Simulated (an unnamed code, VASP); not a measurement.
## Zn25Sb8N24 (start site: Zn_i hop between voids (1.9 A)): VASP beside the unnamed code

One calculation is typed for both programs; each brings its own data sets. How far apart do they land? The unnamed-code run is a path of several images between two structures; VASP solves one of them, and the two are compared there.

Program: the unnamed code. Level of theory: plane waves, with VASP 6.6.1 beside it; PBEsol. Results are calculated unless marked as measured.

**1. Starting point**

The cell holds 57 atoms: 25 Zn, 8 Sb and 24 N. Cell: a = 9.402 Å, b = 9.402 Å, c = 11.075 Å, α = 114.5°, β = 114.5°, γ = 88.1°. It derives from Zn3SbN3 (Zn3SbN3 (Cm)). Nearest the centre at fractional (0.309, 0.393, 0.095): Zn25 at 1.16 Å, Zn4 at 1.99 Å, Zn8 at 2.08 Å, Sb27 at 2.54 Å, N41 at 2.68 Å, N36 at 2.72 Å, N37 at 2.76 Å, N42 at 2.85 Å.

**2. The unnamed code: path of images, PBEsol**

The unnamed code runs on its default PAW (the set named soft_2) files.

With cell and atoms fixed, the geometry can't cause a difference; cores, projectors, grids and the points listed under the comparison can.

input.yaml reads:

```yaml
crystal:
  lattice:
    - [6.75971426, -6.53433939, 0.00612541]
    - [6.75971426, 6.53433939, 0.00612541]
    - [-6.39637934, 0.0, 9.04065438]
  atoms:
    - { symbol: Zn, position: [0.17682351, 0.17629629, 0.43935965] }
    - { symbol: Zn, position: [0.34002975, 0.10651158, 0.23918543] }
    - { symbol: Zn, position: [0.10730797, 0.33948657, 0.23934571] }
    - { symbol: Sb, position: [0.47366243, 0.47302317, 0.51652748] }
    - { symbol: "N", position: [0.02455954, 0.29156157, 0.35276106] }
    - { symbol: "N", position: [0.29200898, 0.02400497, 0.35269573] }
    - { symbol: "N", position: [0.15444578, 0.15384175, 0.09578057] }
    - { symbol: Zn, position: [0.18306856, 0.18260632, 0.93618334] }
    - { symbol: Zn, position: [0.34391349, 0.12207267, 0.73839013] }
    - { symbol: Zn, position: [0.12235632, 0.34358587, 0.73830328] }
    - { symbol: Sb, position: [0.47414902, 0.47342028, 0.99400433] }
    - { symbol: "N", position: [0.02589833, 0.29178429, 0.84346868] }
    - { symbol: "N", position: [0.29237822, 0.02547973, 0.84358908] }
    - { symbol: "N", position: [0.15202604, 0.15165718, 0.59375732] }
    - { symbol: Zn, position: [0.17447464, 0.67628755, 0.43758984] }
    - { symbol: Zn, position: [0.34066071, 0.63184906, 0.23829634] }
    - { symbol: Zn, position: [0.11680792, 0.84128979, 0.23919705] }
    - { symbol: Sb, position: [0.47211771, 0.97025418, 0.50443599] }
    - { symbol: "N", position: [0.02699909, 0.79314715, 0.35012218] }
    - { symbol: "N", position: [0.29360877, 0.52294302, 0.35501721] }
    - { symbol: "N", position: [0.14951013, 0.65565138, 0.09211046] }
    - { symbol: Zn, position: [0.17905597, 0.67851689, 0.93741116] }
    - { symbol: Zn, position: [0.34504141, 0.62383868, 0.7393566] }
    - { symbol: Zn, position: [0.12155016, 0.84192151, 0.73732714] }
    - { symbol: Sb, position: [0.46857314, 0.97210897, 0.99839834] }
    - { symbol: "N", position: [0.02977658, 0.79474916, 0.84818128] }
    - { symbol: "N", position: [0.29188678, 0.52959156, 0.84446771] }
    - { symbol: "N", position: [0.15290622, 0.65112991, 0.59366118] }
    - { symbol: Zn, position: [0.67663366, 0.17391611, 0.43732922] }
    - { symbol: Zn, position: [0.8418166, 0.11634448, 0.2391494] }
    - { symbol: Zn, position: [0.63253134, 0.34024736, 0.23819611] }
    - { symbol: Sb, position: [0.97078472, 0.47168162, 0.5044973] }
    - { symbol: "N", position: [0.52324389, 0.29303442, 0.35464308] }
    - { symbol: "N", position: [0.79355962, 0.02643521, 0.34995742] }
    - { symbol: "N", position: [0.65621498, 0.14907148, 0.09200496] }
    - { symbol: Zn, position: [0.67906147, 0.17850567, 0.93722429] }
    - { symbol: Zn, position: [0.84241403, 0.12083474, 0.73704942] }
    - { symbol: Zn, position: [0.62438149, 0.34449366, 0.73915856] }
    - { symbol: Sb, position: [0.97257845, 0.46791253, 0.99835435] }
    - { symbol: "N", position: [0.53008567, 0.29126366, 0.8442145] }
    - { symbol: "N", position: [0.79527216, 0.02919288, 0.84803202] }
    - { symbol: "N", position: [0.65157692, 0.15229034, 0.59343772] }
    - { symbol: Zn, position: [0.67254469, 0.67205122, 0.43713104] }
    - { symbol: Zn, position: [0.84087002, 0.62218262, 0.23989848] }
    - { symbol: Zn, position: [0.62277647, 0.84016494, 0.23992288] }
    - { symbol: Sb, position: [0.97089807, 0.97051877, 0.50263064] }
    - { symbol: "N", position: [0.52992292, 0.79583108, 0.35217715] }
    - { symbol: "N", position: [0.79640278, 0.52951822, 0.35222585] }
    - { symbol: "N", position: [0.65858735, 0.65796043, 0.09265723] }
    - { symbol: Zn, position: [0.68475371, 0.68422767, 0.93869662] }
    - { symbol: Zn, position: [0.84606607, 0.62137451, 0.73996339] }
    - { symbol: Zn, position: [0.62184494, 0.84550378, 0.73987188] }
    - { symbol: Sb, position: [0.96765916, 0.96718879, 0.99681954] }
    - { symbol: "N", position: [0.52938298, 0.79644928, 0.84974233] }
    - { symbol: "N", position: [0.79700144, 0.5288494, 0.84978364] }
    - { symbol: "N", position: [0.65196407, 0.65138568, 0.59643828] }
    - { symbol: Zn, position: [0.35873757, 0.35824972, 0.19212355] }
basis:
  ecutwfc: 420
  xc_grid: 2
hamiltonian:
  xc: pbesol
kpoints:
  mp_grid: { grid: [1, 1, 1], shift: [0.25, 0.25, 0.25] }
scf:
  occupations: { method: fixed }
  max_iter: 150
output:
  forces: true
neb:
  images: 5
  f_tol: 0.04
  climbing: true
  initial_path: idpp
  max_iterations: 45
  order_check: false
  final_atoms:
    - { symbol: Zn, position: [0.1794531, 0.17671091, 0.4400546] }
    - { symbol: Zn, position: [0.3427922, 0.12140263, 0.23906391] }
    - { symbol: Zn, position: [0.12463767, 0.34127841, 0.24579753] }
    - { symbol: Sb, position: [0.4761532, 0.46508394, 0.50276642] }
    - { symbol: "N", position: [0.0280557, 0.292468, 0.35241296] }
    - { symbol: "N", position: [0.2949423, 0.02757091, 0.34937712] }
    - { symbol: "N", position: [0.14509171, 0.14838755, 0.09673863] }
    - { symbol: Zn, position: [0.17542478, 0.16582091, 0.94220397] }
    - { symbol: Zn, position: [0.34016337, 0.12293351, 0.74142271] }
    - { symbol: Zn, position: [0.12143666, 0.34660105, 0.73631826] }
    - { symbol: Sb, position: [0.51372236, 0.46309839, 1.01179441] }
    - { symbol: "N", position: [0.02151625, 0.29933446, 0.84988532] }
    - { symbol: "N", position: [0.2912059, 0.02483996, 0.84713052] }
    - { symbol: "N", position: [0.15200985, 0.15583682, 0.59591204] }
    - { symbol: Zn, position: [0.18145629, 0.68341163, 0.45645869] }
    - { symbol: Zn, position: [0.35071394, 0.62943118, 0.2675318] }
    - { symbol: Zn, position: [0.12329027, 0.84259999, 0.24629381] }
    - { symbol: Sb, position: [0.47369315, 0.97213216, 0.50151898] }
    - { symbol: "N", position: [0.03733339, 0.79899678, 0.36301023] }
    - { symbol: "N", position: [0.29171281, 0.5293676, 0.36507141] }
    - { symbol: "N", position: [0.13935014, 0.64723741, 0.09502432] }
    - { symbol: Zn, position: [0.1839307, 0.68432376, 0.94962324] }
    - { symbol: Zn, position: [0.34414566, 0.62081748, 0.75276026] }
    - { symbol: Zn, position: [0.12093437, 0.84022164, 0.74438333] }
    - { symbol: Sb, position: [0.47215244, 0.97182024, 0.99991133] }
    - { symbol: "N", position: [0.0302657, 0.79279222, 0.85576443] }
    - { symbol: "N", position: [0.30663561, 0.52829606, 0.86943397] }
    - { symbol: "N", position: [0.15467218, 0.64818236, 0.60540806] }
    - { symbol: Zn, position: [0.67801403, 0.17856423, 0.43321616] }
    - { symbol: Zn, position: [0.84291891, 0.11847919, 0.23565032] }
    - { symbol: Zn, position: [0.62263445, 0.34550062, 0.23146478] }
    - { symbol: Sb, position: [0.97091814, 0.46695555, 0.50430145] }
    - { symbol: "N", position: [0.52779689, 0.29345314, 0.3421246] }
    - { symbol: "N", position: [0.79669535, 0.02912742, 0.34876304] }
    - { symbol: "N", position: [0.6555414, 0.15052652, 0.0888075] }
    - { symbol: Zn, position: [0.67905517, 0.1713136, 0.93061979] }
    - { symbol: Zn, position: [0.84352856, 0.11514541, 0.73396577] }
    - { symbol: Zn, position: [0.61073574, 0.34046671, 0.72068009] }
    - { symbol: Sb, position: [0.94237003, 0.46997325, 0.99541883] }
    - { symbol: "N", position: [0.5292398, 0.28224581, 0.83228919] }
    - { symbol: "N", position: [0.79525474, 0.02121752, 0.84324623] }
    - { symbol: "N", position: [0.65670692, 0.14949282, 0.58834206] }
    - { symbol: Zn, position: [0.68131108, 0.67830713, 0.4401642] }
    - { symbol: Zn, position: [0.85175888, 0.6280307, 0.24989352] }
    - { symbol: Zn, position: [0.62348406, 0.84462101, 0.24085126] }
    - { symbol: Sb, position: [0.96967205, 0.97576918, 0.50490676] }
    - { symbol: "N", position: [0.53095478, 0.79457473, 0.34988463] }
    - { symbol: "N", position: [0.80079488, 0.5305423, 0.35546555] }
    - { symbol: "N", position: [0.67144608, 0.66661838, 0.09996316] }
    - { symbol: Zn, position: [0.68295664, 0.69032329, 0.94001599] }
    - { symbol: Zn, position: [0.84495333, 0.62126502, 0.73830121] }
    - { symbol: Zn, position: [0.61801448, 0.83956104, 0.73447259] }
    - { symbol: Sb, position: [0.96344859, 0.9661316, 1.0019087] }
    - { symbol: "N", position: [0.52459359, 0.7942689, 0.8456313] }
    - { symbol: "N", position: [0.78232574, 0.52798941, 0.84034875] }
    - { symbol: "N", position: [0.65310104, 0.64995955, 0.59246048] }
    - { symbol: Zn, position: [0.2446469, 0.44049764, 0.02264798] }
```

The run is started by

```console
dft run input.yaml --threads 32 --pin off --max-ram 84787MiB --backend cuda --events-out ev --progress --plain --runs-dir out --max-vram 78GiB
```

Numbers of over 12 decimals in the logs are rounded to 6 here.

What it wrote:

```text
Warning: neb: disabling space-group detection — the band's intermediate images generally break the endpoint symmetry, so the full k-mesh is solved, and no spatial operation symmetrises the density, ex [...]
Engine: dft, aarch64-unknown-linux-gnu
[...]
Pseudopotential: Zn, paw, valence charge 12, recommended cutoff 420 eV (normal), Zn.paw
Pseudopotential: Sb, paw, valence charge 15, recommended cutoff 420 eV (normal), Sb.paw
Pseudopotential: N, paw, valence charge 5, recommended cutoff 420 eV (normal), N.paw
Functional definition: PBEsol
[...]
Crystal: 57 atoms, lattice volume = 799.168 Å³
Basis set: ecut = 420 eV, 15649 PW (Γ), exchange–correlation on 128×128×150 points (8 copies of the dense FFT grid, shifted against one another)
Bands: 327, of which v1, the nominal top of the filled ones, is band 270 counted from 1 (269 counted from 0)
[...]
k-points: 1
[...]
Functional: x = pbesol(κ = 0.804, μ = 0.123457), c = pbesol(β = 0.046)
SCF iter   1: F=—  HF=-142365.616965 eV  |F-HF|=—  |Δ(HF+E_count)|=         —  Δρ=1.25e-2  dr2=1.46e0  ethr=1.77e-3  ⟨swp⟩=5.0  Hψ=1101  notcnv=0  defer=53
[...]
SCF iter   2: F=—  HF=-142365.278334 eV  |F-HF|=—  |Δ(HF+E_count)|=   3.39e-1  Δρ=3.25e-3  dr2=7.72e-2  ethr=2.71e-4  ⟨swp⟩=2.0  Hψ=570  notcnv=0  defer=54
[...]
SCF iter  11: F=-142365.256592 eV  HF=-142365.256592 eV  |F-HF|=2.21e-8  |Δ(HF+E_count)|=   1.93e-8  Δρ=2.10e-6  dr2=4.43e-8  ethr=1.85e-11  ⟨swp⟩=4.0  Hψ=1027  notcnv=0
SCF 1 converged in 11 iterations: F = -142365.256592 eV  dr2 = 4.43e-8
[...]
SCF 11 converged in 10 iterations: F = -142364.292320 eV  dr2 = 3.36e-8
[...]
SCF 27 converged in 7 iterations: F = -142364.307438 eV  dr2 = 5.09e-8
[...]
```

It took 10 s on 1 × NVIDIA GB200 (shared by up to 2 runs) with 32 threads of Arm Neoverse V2, shared host; peak memory 2 GiB.

Reading the cycles: dr2 is the Hartree energy of the density residual (eV), the measure of convergence; HF is the Harris–Foulkes estimate of the energy, which meets the free energy F at convergence.

**3. VASP: single point, PBEsol**

The same cell, functional and mesh now go to VASP, with its own data sets.

Lines of VASP's logs that name or quote its potential files are left out.

INCAR reads:

```
SYSTEM = Zn25Sb8N24
PREC = Accurate
ENCUT = 520
EDIFF = 1E-06
NELM = 120
ISMEAR = 0
SIGMA = 0.01
LREAL = Auto
ALGO = Normal
GGA = PS
NBANDS = 269
LORBIT = 11
LWAVE = .FALSE.
LCHARG = .FALSE.
ISIF = 2
ISYM = 0
LASPH = .TRUE.
GGA_COMPAT = .FALSE.
EFERMI = MIDGAP
```

POSCAR reads:

```
Zn25Sb8N24
1.0
    6.7597142595     -6.5343393903      0.0061254106
    6.7597142595      6.5343393903      0.0061254106
   -6.3963793386      0.0000000000      9.0406543823
Zn Sb N
25 8 24
Direct
    0.1768340059      0.1763060260      0.4393306839
    0.3400634090      0.1065279422      0.2391712318
    0.1073212107      0.3394793386      0.2393923130
    0.1830952492      0.1826330754      0.9361888427
    0.3439319414      0.1220273366      0.7383476379
    0.1223334119      0.3436258661      0.7383476379
    0.1744656630      0.6762761452      0.4375555894
    0.3406487909      0.6318794550      0.2382618308
    0.1167546774      0.8412349526      0.2391565730
    0.1790323053      0.6785472225      0.9374041540
    0.3450012723      0.6238358861      0.7393342552
    0.1216028933      0.8419511518      0.7373468284
    0.6766306591      0.1739019510      0.4373345083
    0.8417679858      0.1163694846      0.2391564729
    0.6325106278      0.3402087001      0.2381510899
    0.6790521756      0.1784659947      0.9371829727
    0.8424064039      0.1208338442      0.7370152067
    0.6243408391      0.3444349617      0.7391130739
    0.6725332543      0.6720389427      0.4371103878
    0.8408572869      0.6221664729      0.2399205065
    0.6227812221      0.8400946972      0.2399206067
    0.6847883604      0.6842619109      0.9387167838
    0.8460344159      0.6213751333      0.7399919554
    0.6218584655      0.8454464846      0.7398814148
    0.3587409494      0.3582527593      0.1920887632
    0.4736554994      0.4730158020      0.5165777887
    0.4741378984      0.4734094392      0.9939762658
    0.4720693675      0.9702069458      0.5044065698
    0.4685597893      0.9720536857      0.9983984864
    0.9707922785      0.4717364742      0.5045170102
    0.9725919161      0.4678737185      0.9983985865
    0.9708680138      0.9704884804      0.5026304737
    0.9676730519      0.9672032263      0.9968468771
    0.0244919686      0.2915426826      0.3527470494
    0.2920017956      0.0240328556      0.3527470494
    0.1544348894      0.1538303907      0.0958018869
    0.0258822846      0.2917086974      0.8434184410
    0.2924228485      0.0255251721      0.8436394220
    0.1520420035      0.1516731827      0.5937777724
    0.0269686498      0.7930751682      0.3500827220
    0.2936080494      0.5230114995      0.3550625579
    0.1495141098      0.6556096464      0.0921469012
    0.0297167481      0.7947520028      0.8481631380
    0.2918965103      0.5295639939      0.8445149979
    0.1528890278      0.6511796438      0.5936599855
    0.5231848956      0.2930162572      0.3546203955
    0.7935585005      0.0263807185      0.3499721814
    0.6562408191      0.1490740189      0.0920361603
    0.5300931662      0.2912013814      0.8441832760
    0.7953092553      0.0292027370      0.8480524972
    0.6516106766      0.1522487970      0.5934389043
    0.5298811619      0.7958606123      0.3521735433
    0.7963936455      0.5294959692      0.3521734431
    0.6586144815      0.6579870271      0.0926852460
    0.5293745729      0.7964252870      0.8497038607
    0.7970132183      0.5288912406      0.8498144012
    0.6519381811      0.6513596987      0.5964188583
```

KPOINTS reads:

```
Points of the shifted mesh
1
Reciprocal
 0.2500000000  0.2500000000  0.2500000000 1
```

The projector-augmented-wave data sets are Zn, Sb and N (PBE family, release 64).

The run is started by

```console
export OMP_NUM_THREADS=3
mpirun -np 1 vasp_std
```

What it wrote:

```text
[banner, memory and clock lines left out]
running    1 mpi-ranks, on    1 nodes
[...]
Offloading initialized ...    1 GPUs detected
[...]
|                                                                             |
|               ----> ADVICE to this user running VASP <----                  |
|                                                                             |
|     You enforced a specific xc type in the INCAR file but a different       |
|     [... a line on the potential file left out ...]
|     I HOPE YOU KNOW WHAT YOU ARE DOING!                                     |
|                                                                             |

 LDA part: xc-table for (Slater+PW92), standard interpolation
 POSCAR, INCAR and KPOINTS ok, starting setup
[...]
entering main loop
       N       E                     dE             d eps       ncg     rms          rms(c)
DAV:   1     0.541381189149E+04    0.54138E+04   -0.19500E+05   538   0.221E+03
DAV:   2     0.972207583002E+03   -0.44416E+04   -0.42903E+04   538   0.593E+02
DAV:   3    -0.152790694630E+03   -0.11250E+04   -0.10503E+04   575   0.242E+02
DAV:   4    -0.323019902767E+03   -0.17023E+03   -0.16650E+03   604   0.943E+01
[...]
DAV:  17    -0.276957611471E+03    0.18742E-05   -0.45229E-05   692   0.447E-02    0.239E-02
DAV:  18    -0.276957610790E+03    0.68054E-06   -0.14289E-05   684   0.217E-02    0.123E-02
DAV:  19    -0.276957610387E+03    0.40345E-06   -0.87839E-06   668   0.128E-02
   1 F= -.27695761E+03 E0= -.27695761E+03  d E =0.000000E+00
```

Hardware: 1 × NVIDIA H100 80GB HBM3 (shared with other runs) with 1 MPI rank × 3 threads of AMD EPYC 7R13 (Zen 3), shared host.

Parts of OUTCAR (step 3):

```text
  Total       13.4837979     10.1836337     13.3497271     -0.0356852     -0.0122049     -2.9230994
  in kB       27.0323986     20.4162097     26.7636125     -0.0715418     -0.0244684     -5.8602471
  external PRESSURE =      24.7374069 kB  Pullay stress =       0.0000000 kB

 POSITION                                       TOTAL-FORCE (eV/Angst)
 -----------------------------------------------------------------------------------
     -0.42300     -0.00345      3.97400         0.012410      0.005543      0.012839
      1.48900     -1.52600      2.16500        -0.005335     -0.029958     -0.018094
      1.48900      1.51700      2.16700         0.006371      0.031004     -0.020964
     -3.51600     -0.00302      8.46600         0.000685      0.000143      0.001683
     -1.57300     -1.45000      6.67800         0.003349     -0.020724     -0.013500
     -1.57300      1.44600      6.67800         0.007500      0.011478     -0.015360
      2.95200      3.27900      3.96100         0.014346      0.001788      0.010271
      5.05000      1.90300      2.16000        -0.002558     -0.016786      0.003006
      4.94600      4.73400      2.16800         0.010511      0.021878     -0.011179
     -0.19900      3.26400      8.48000         0.015084     -0.000332      0.018582
      1.82000      1.82200      6.69000         0.008086     -0.023377     -0.005884
      1.79700      4.70700      6.67200        -0.002316      0.026067     -0.010741
      2.95200     -3.28500      3.95900         0.013281      0.000902      0.004917
      4.94700     -4.74000      2.16800         0.003380     -0.026005     -0.009870
[...]
-----------------------------------------------------------------------------------
    total drift:                               -0.010656     -0.003000     -0.001876

  FREE ENERGIE OF THE ION-ELECTRON SYSTEM (eV)
  ---------------------------------------------------
  free  energy   TOTEN  =      -276.9576103869 eV

  energy  without entropy=     -276.9576103869  energy(sigma->0) =     -276.95761039

[... 3 further parts left out ...]
[key lines of the parts left out:]
E-fermi :   5.1176
```

The PAW data sets were made with PBE, which is usual practice but a small mismatch for other functionals.

**4. Side by side**

Known differences besides the potentials themselves: fixed occupations in the unnamed code, narrow Gaussian smearing in VASP; the data sets hold 540 valence electrons in the unnamed code (on its default PAW (the set named soft_2) files) and 460 in VASP; the cutoff is 420 eV in the unnamed code and 520 eV in VASP (PREC = Accurate, projectors in real space); the unnamed code makes its cores anew for this functional, VASP keeps those of its PBE data sets. Total energies have different zeros and are not compared.

Forces on 7 of the 57 atoms, those with the largest forces and the largest differences (eV/Å; atoms numbered as in POSCAR):

| atom | unnamed code x, y, z | VASP x, y, z |
| --- | --- | --- |
| Sb27 | 0.000, 0.001, -0.005 | -0.088, -0.010, 0.081 |
| Sb28 | -0.001, -0.005, 0.000 | -0.101, -0.005, 0.090 |
| Sb29 | -0.001, -0.001, -0.002 | -0.095, 0.012, 0.075 |
| Sb30 | -0.001, 0.000, -0.001 | -0.109, 0.004, 0.076 |
| Sb31 | -0.001, 0.004, 0.002 | -0.102, -0.005, 0.068 |
| Sb32 | -0.003, -0.002, 0.000 | -0.100, -0.005, 0.069 |
| Sb33 | 0.002, 0.000, 0.002 | -0.085, 0.001, 0.088 |

The forces differ by 32 meV/Å r.m.s., where the r.m.s. force is 0.002 eV/Å in the unnamed code and 0.032 eV/Å in VASP: the atoms lie near their places of rest in the unnamed code, so a percentage would say little (all taken over all components).

**5. What came out**

* r.m.s. force difference (single point, PBEsol): 32 meV/Å

In words: The r.m.s. force difference is 32 meV/Å (single point, PBEsol), beyond the 12 meV/Å picked in this series as the mark of a large difference. The data sets hold unlike numbers of valence electrons (540 in the unnamed code and 460 in VASP), so part of the differences may come from the potentials. What causes the difference of the single point, PBEsol pair stays open here. How closely two codes agree says nothing of how well the functional describes the real material.

[Lines on the potential files, build, host, timing and source positions are cut from VASP's logs without a mark.]

[Logs are printed without paths, hosts, clocks, repeated set-up lines and the standing remarks that a program may print on its own settings, such as how far it seeks lower states.]

[Hosts, paths, dates, database ids (printed as entryN), source tags and the programs' standing remarks are cut or masked in the printed files.]

[VASP runs that did not converge can be left out without a line of their own.]
